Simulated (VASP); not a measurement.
# OsRu (P-6m2) in VASP: single point with r2SCAN

Aim: the single point of OsRu with r2SCAN.

Everything below comes from runs of VASP 6.6.1. Logs are shortened: lines on timing, memory, paths and dates and some standing lists are left out, and cuts for length are marked.

### Step 1. The cell of the first run

The structure is hexagonal, space group P-6m2 (No. 187). Conventional cell: a = 2.727 Å, b = 2.727 Å, c = 4.300 Å, α = 90.00°, β = 90.00°, γ = 120.00°. Within 3.5 Å of Ru (site symmetry -6m2) lie 6 Os at 2.66 Å and 6 Ru at 2.73 Å. Os (site symmetry -6m2) has 6 Ru at 2.66 Å and 6 Os at 2.73 Å within 3.5 Å.

### Step 2. Single point, r2SCAN

File POSCAR:

```
OsRu
1.0
    2.7270104592      0.0000000000      0.0000000000
   -1.3635052296      2.3616603341      0.0000000000
    0.0000000000      0.0000000000      4.3003200600
Ru Os
1 1
Direct
    0.3333333333      0.6666666667      0.0000000000
    0.6666666667      0.3333333333      0.5000000000
```

File INCAR.step1:

```
SYSTEM = OsRu
PREC     = Accurate       ! precision mode
ENCUT    = 520            ! plane-wave cutoff, eV
ISMEAR   = 0              ! smearing method
SIGMA    = 0.15           ! smearing width, eV
LREAL    = .FALSE.        ! projectors in reciprocal space
LASPH    = .TRUE.         ! aspherical terms in the spheres
NELM     = 100            ! most SCF steps
NBANDS   = 18             ! bands
GGA      = PE             ! functional
ALGO     = Normal         ! electronic algorithm
EDIFF    = 1E-4           ! SCF threshold, eV
LWAVE    = .TRUE.         ! write WAVECAR
LCHARG   = .FALSE.        ! write CHGCAR
```

File INCAR.step2:

```
SYSTEM = OsRu
PREC     = Accurate       ! precision mode
ENCUT    = 520            ! plane-wave cutoff, eV
EDIFF    = 1E-6           ! SCF threshold, eV
ISMEAR   = 0              ! smearing method
SIGMA    = 0.15           ! smearing width, eV
LREAL    = .FALSE.        ! projectors in reciprocal space
LASPH    = .TRUE.         ! aspherical terms in the spheres
NELM     = 100            ! most SCF steps
ALGO     = Normal         ! electronic algorithm
ISIF     = 2              ! what is computed and relaxed
LWAVE    = .FALSE.        ! write WAVECAR
LCHARG   = .TRUE.         ! write CHGCAR
METAGGA  = R2SCAN         ! meta-GGA
LMIXTAU  = .TRUE.       
LELF     = .TRUE.         ! ELF
LVHAR    = .TRUE.       
NBANDS   = 18             ! bands
ISTART   = 1
```

File KPOINTS:

```
regular mesh
0
G
  21 21 12
  0 0 0
```

Potentials or basis: VASP PAW PBE potentials, release 64 (Ru_pv, Os).

Command:

```bash
$ cat potpaw_PBE.64/Ru_pv/POTCAR potpaw_PBE.64/Os/POTCAR > POTCAR
$ cp INCAR.step1 INCAR
$ mpirun -np 1 vasp_std > vasp.out
$ cp INCAR.step2 INCAR
$ mpirun -np 1 vasp_std > vasp.out
```

OUTCAR:

```text
SYSTEM = OsRu
   PREC = Accurate
   ENCUT = 520
   EDIFF = 1E-6
   ISMEAR = 0
   LREAL = .FALSE.
   LASPH = .TRUE.
   NELM = 100
   ISIF = 2
   METAGGA = R2SCAN
   ISTART = 1

 ion  position               nearest neighbor table
   1  0.333  0.667  0.000-   2 2.66   2 2.66   2 2.66   2 2.66   2 2.66   2 2.66
   2  0.667  0.333  0.500-   1 2.66   1 2.66   1 2.66   1 2.66   1 2.66   1 2.66

  LATTYP: Found a hexagonal cell.
 ALAT       =     2.7270104592
 C/A-ratio  =     1.5769356680

  Lattice vectors:

 A1 = (   2.7270104592,   0.0000000000,   0.0000000000)
 A2 = (  -1.3635052296,   2.3616603341,   0.0000000000)
 A3 = (   0.0000000000,   0.0000000000,   4.3003200600)

Analysis of symmetry for initial positions (statically):
=====================================================================
 Subroutine PRICEL returns:
 Original cell was already a primitive cell.

 Routine SETGRP: Setting up the symmetry group for a
 hexagonal supercell.

 Subroutine GETGRP returns: Found 12 space group operations
 (whereof 12 operations were pure point group operations)
 out of a pool of 24 trial point group operations.

The static configuration has the point symmetry D_3h.

Analysis of symmetry for dynamics (positions and initial velocities):
=====================================================================
 Subroutine PRICEL returns:
 Original cell was already a primitive cell.

 Routine SETGRP: Setting up the symmetry group for a
 hexagonal supercell.

 Subroutine GETGRP returns: Found 12 space group operations
 (whereof 12 operations were pure point group operations)
 out of a pool of 24 trial point group operations.

The dynamic configuration has the point symmetry D_3h.

 Subroutine INISYM returns: Found 12 space group operations
 (whereof 12 operations are pure point group operations),
 and found     1 'primitive' translations

----------------------------------------------------------------------------------------

                                     Primitive cell

  volume of cell :      27.6952

  direct lattice vectors                    reciprocal lattice vectors
     2.727010459  0.000000000  0.000000000     0.366701931  0.211715458  0.000000000
    -1.363505230  2.361660334  0.000000000     0.000000000  0.423430917  0.000000000
     0.000000000  0.000000000  4.300320060     0.000000000  0.000000000  0.232540831

  length of vectors
     2.727010459  2.727010459  4.300320060     0.423430917  0.423430917  0.232540831

  position of ions in fractional coordinates (direct lattice)
     0.333333333  0.666666667  0.000000000
     0.666666667  0.333333333  0.500000000

  ion indices of the primitive-cell ions
   primitive index   ion index
                 1           1
                 2           2

----------------------------------------------------------------------------------------

 KPOINTS: regular mesh

Automatic generation of k-mesh.
 Grid dimensions read from file:
 generate k-points for:   21   21   12

 Generating k-lattice:

  Cartesian coordinates                     Fractional coordinates (reciprocal lattice)
     0.017461997  0.010081688  0.000000000     0.047619048  0.000000000  0.000000000
     0.000000000  0.020163377  0.000000000     0.000000000  0.047619048  0.000000000
     0.000000000  0.000000000  0.019378403     0.000000000  0.000000000  0.083333333

  Length of vectors
     0.020163377  0.020163377  0.019378403

  Shift w.r.t. Gamma in fractional coordinates (k-lattice)
     0.000000000  0.000000000  0.000000000

 Subroutine IBZKPT returns following result:
 ===========================================

 Found    336 irreducible k-points:

 Following reciprocal coordinates:
            Coordinates               Weight
  0.000000  0.000000  0.000000      1.000000
  0.047619 -0.000000  0.000000      6.000000
  0.095238 -0.000000  0.000000      6.000000
  0.142857  0.000000  0.000000      6.000000
  0.190476 -0.000000  0.000000      6.000000
  0.238095 -0.000000  0.000000      6.000000
[... 16 lines left out ...]
  0.142857  0.095238  0.000000     12.000000
  0.190476  0.095238  0.000000     12.000000
 [... further k-points ...]
   k-points           NKPTS =    336   k-points in BZ     NKDIM =    336   number of bands    NBANDS=     18
   number of dos      NEDOS =    301   number of ions     NIONS =      2
   total plane-waves  NPLWV =  12800
   dimension x,y,z NGX =    20 NGY =   20 NGZ =   32
   dimension x,y,z NGXF=    40 NGYF=   40 NGZF=   64
   ions per type =               1   1
   NGX,Y,Z   is equivalent  to a cutoff of  12.19, 12.19, 12.37 a.u.
   NGXF,Y,Z  is equivalent  to a cutoff of  24.39, 24.39, 24.74 a.u.
 SYSTEM =  OsRu
   PREC   = accura    normal or accurate (medium, high low for compatibility)
   ISTART =      1    job   : 0-new  1-cont  2-samecut
   ICHARG =      0    charge: 1-file 2-atom 10-const
   ISPIN  =      1    spin polarized calculation?
   LNONCOLLINEAR =      F non collinear calculations
   LSORBIT =      F    spin-orbit coupling
   LASPH  =      T    aspherical Exc in radial PAW
   ENCUT  =  520.0 eV  38.22 Ry    6.18 a.u.   5.07  5.07  8.00*2*pi/ulx,y,z
   NELM   =    100;   NELMIN=  2; NELMDL=  0     # of ELM steps
   EDIFF  = 0.1E-05   stopping-criterion for ELM
   LREAL  =      F    real-space projection
   EDIFFG = 0.1E-04   stopping-criterion for IOM
   NSW    =      0    number of steps for IOM
   IBRION =     -1    ionic relax: 0-MD 1-quasi-New 2-CG
   NFREE  =      0    steps in history (QN), initial steepest desc. (CG)
   ISIF   =      2    stress and relaxation
   ISYM   =      2    0-nonsym 1-usesym 2-fastsym
   POTIM  = 0.5000    time-step for ionic-motion
   TEBEG  =    0.0;   TEEND  =   0.0 temperature during run
   PSTRESS=    0.0 pullay stress
   NELECT =      22.0000    total number of electrons
   NUPDOWN=      -1.0000    fix difference up-down
   EMIN   =  10.00;   EMAX   =-10.00  energy-range for DOS
   EFERMI =   0.00;   METHOD = LEGACY
   ISMEAR =     0;   SIGMA  =   0.15  broadening in eV -4-tet -1-fermi 0-gaus
   EFERMI_NEDOS =   21; number of points for ismear=-14 and -15
   IALGO  =     38    algorithm
   IMIX   =      4    mixing-type and parameters
     AMIX     =   0.40;   BMIX     =  1.00
     AMIX_MAG =   1.60;   BMIX_MAG =  1.00
  volume/ion in A,a.u.               =      13.85        93.45
  Fermi-wavevector in a.u.,A,eV,Ry     =   1.516168  2.865142 31.276611  2.298766
  Thomas-Fermi vector in A             =   2.625594
   LORBIT       =      0    0 simple, 1 ext, 2 COOP (PROOUT), +10 PAW based schemes
   METAGGA = R2SCAN    functional components
   LHFCALC =     F    Hartree Fock is set to
   AEXX    =    0.0000 exact exchange contribution
   IVDW    =     0    specifies the selected vdW correction
   LEPSILON=     F    determine dielectric tensor
   LRPA    =     F    only Hartree local field effects (RPA)
 non-spin polarized calculation
 Gauss-broadening in eV      SIGMA  =   0.15
  energy-cutoff  :      520.00
  volume of cell :       27.70
 maximum number of plane-waves:       764
   NGX = 11   NGY = 11   NGZ = 15

 number of electron      22.0000006 magnetization

 Free energy of the ion-electron system (eV)
  ---------------------------------------------------
  ext. energy  EPLUGINS =         0.00000000
  ---------------------------------------------------
  free energy    TOTEN  =       -78.45327112 eV

  energy without entropy =      -78.43648739  energy(sigma->0) =      -78.44487926

 E-fermi :  10.8868     XC(G=0): -15.3714

 val. band max:       10.8831500526   @ k =   0.4286   0.0000   0.2500
 cond. band min:      10.8882262730   @ k =   0.0952   0.0952   0.3333
 fundamental gap:      0.0050762203
 Fermi energy:        10.8868212998

 k-point     1 :       0.0000    0.0000    0.0000
  band No.  band energies     occupation
      1     -33.7028      2.00000
      2     -33.2121      2.00000
      3     -33.2121      2.00000
      4       0.7314      2.00000
      5       3.8202      2.00000
      6       7.9534      2.00000
[... 10 lines left out ...]
     17      21.1430      0.00000
     18      26.0943      0.00000

 k-point     2 :       0.0476   -0.0000    0.0000
  band No.  band energies     occupation
      1     -33.7009      2.00000
      2     -33.2292      2.00000
      3     -33.2160      2.00000
      4       0.8275      2.00000
      5       3.8926      2.00000
      6       7.7362      2.00000
[... 10 lines left out ...]
     17      21.1311      0.00000
     18      26.2737      0.00000

 k-point     3 :       0.0952   -0.0000    0.0000
  band No.  band energies     occupation
      1     -33.6951      2.00000
      2     -33.2787      2.00000
      3     -33.2275      2.00000
      4       1.1092      2.00000
      5       4.0979      2.00000
      6       7.3945      2.00000
[... 10 lines left out ...]
     17      21.0903      0.00000
     18      26.7651      0.00000

 k-point     4 :       0.1429    0.0000    0.0000
  band No.  band energies     occupation
      1     -33.6861      2.00000
      2     -33.3559      2.00000
      3     -33.2454      2.00000
      4       1.5551      2.00000
      5       4.3941      2.00000
      6       7.0424      2.00000
[... 10 lines left out ...]
     17      21.0114      0.00000
     18      27.3542      0.00000

 k-point     5 :       0.1905   -0.0000    0.0000
  band No.  band energies     occupation
      1     -33.6746      2.00000
      2     -33.4532      2.00000
      3     -33.2682      2.00000
      4       2.1251      2.00000
      5       4.6899      2.00000
      6       6.7669      2.00000
[... 10 lines left out ...]
     17      20.8949      0.00000
     18      27.2738      0.00000

 k-point     6 :       0.2381   -0.0000    0.0000
  band No.  band energies     occupation
      1     -33.6616      2.00000
      2     -33.5615      2.00000
      3     -33.2937      2.00000
      4       2.7501      2.00000
      5       4.8413      2.00000
      6       6.6930      2.00000
[... 307 lines left out ...]
 k-point    21 :       0.4762    0.0476    0.0000
  band No.  band energies     occupation
      1     -33.9469      2.00000
      2     -33.6127      2.00000
      3     -33.3979      2.00000
      4       3.7696      2.00000
      5       4.6747      2.00000
      6       4.7185      2.00000
[... 10 lines left out ...]
     17      21.5772      0.00000
     18      23.2529      0.00000

 k-point    22 :       0.0952    0.0952    0.0000
  band No.  band energies     occupation
      1     -33.6810      2.00000
      2     -33.3948      2.00000
      3     -33.2600      2.00000
      4       1.8156      2.00000
      5       4.5688      2.00000
      6       6.8242      2.00000
[... 10 lines left out ...]
     17      20.9660      0.00000
     18      27.5959      0.00000

 k-point    23 :       0.1429    0.0952    0.0000
  band No.  band energies     occupation
      1     -33.6700      2.00000
      2     -33.4825      2.00000
      3     -33.2868      2.00000
      4       2.3771      2.00000
      5       4.8740      2.00000
      6       6.5139      2.00000
[... 10 lines left out ...]
     17      20.8617      0.00000
     18      27.3530      0.00000

 k-point    24 :       0.1905    0.0952    0.0000
  band No.  band energies     occupation
      1     -33.6576      2.00000
      2     -33.5799      2.00000
      3     -33.3171      2.00000
      4       3.0054      2.00000
      5       5.0618      2.00000
      6       6.3611      2.00000
[... 10 lines left out ...]
     17      20.7553      0.00000
     18      25.9646      0.00000

 [... further k-points ...]

------------------------ aborting loop because EDIFF is reached ----------------------------------------

  FORCE on cell =-STRESS in cart. coord.  units (eV):
  Direction    XX          YY          ZZ          XY          YZ          ZX
  --------------------------------------------------------------------------------------
  -------------------------------------------------------------------------------------
  Total       -0.2449915     -0.2449915     -0.1067902      0.0000000      0.0000000      0.0000000
  in kB      -14.1728327    -14.1728327     -6.1778421      0.0000000      0.0000000      0.0000000
  external PRESSURE =     -11.5078358 kB  Pullay stress =       0.0000000 kB

 VOLUME and BASIS-vectors are now :
 -----------------------------------------------------------------------------
  energy-cutoff  :      520.00
  volume of cell :       27.70
      direct lattice vectors                 reciprocal lattice vectors
     2.727010459  0.000000000  0.000000000     0.366701931  0.211715458  0.000000000
    -1.363505230  2.361660334  0.000000000     0.000000000  0.423430917  0.000000000
     0.000000000  0.000000000  4.300320060     0.000000000  0.000000000  0.232540831

 POSITION                                       TOTAL-FORCE (eV/Angst)
 -----------------------------------------------------------------------------------
     -0.00000      1.57444      0.00000        -0.000000      0.000000      0.000000
      1.36351      0.78722      2.15016         0.000000     -0.000000      0.000000
 -----------------------------------------------------------------------------------
    total drift:                               -0.000000      0.000000     -0.000000

  FREE ENERGIE OF THE ION-ELECTRON SYSTEM (eV)
  ---------------------------------------------------
  free  energy   TOTEN  =       -78.4532711233 eV

  energy  without entropy=      -78.4364873907  energy(sigma->0) =      -78.44487926
```

Wall time 3.5 min (1 thread of Intel Xeon 6975P-C (Granite Rapids), shared host); peak memory 0.28 GiB.

What came out:

- Free energy: -78.4533 eV
- Pressure: -1.2 GPa
- Band gap on the k mesh: zero (bands 11 and 12 overlap by 3.27 eV)

Levels at points of the mesh, in eV from the Fermi level:
```tsv
k point	band 9	band 10	band 11	band 12	band 13	band 14
(0.00, 0.00, 0.00)	-2.13	-2.13	-1.58	-1.58	0.69	1.50
(0.00, 0.00, 0.50)	-3.19	-3.00	-3.00	0.46	0.46	0.99
```

Caveat: an empty level that is flat over the whole mesh marks a ghost state of the potentials, not a band; the PAW data sets were made with another functional, which shifts forces and pressure a little; spin-orbit coupling is left out, which moves the levels of the heavy elements.
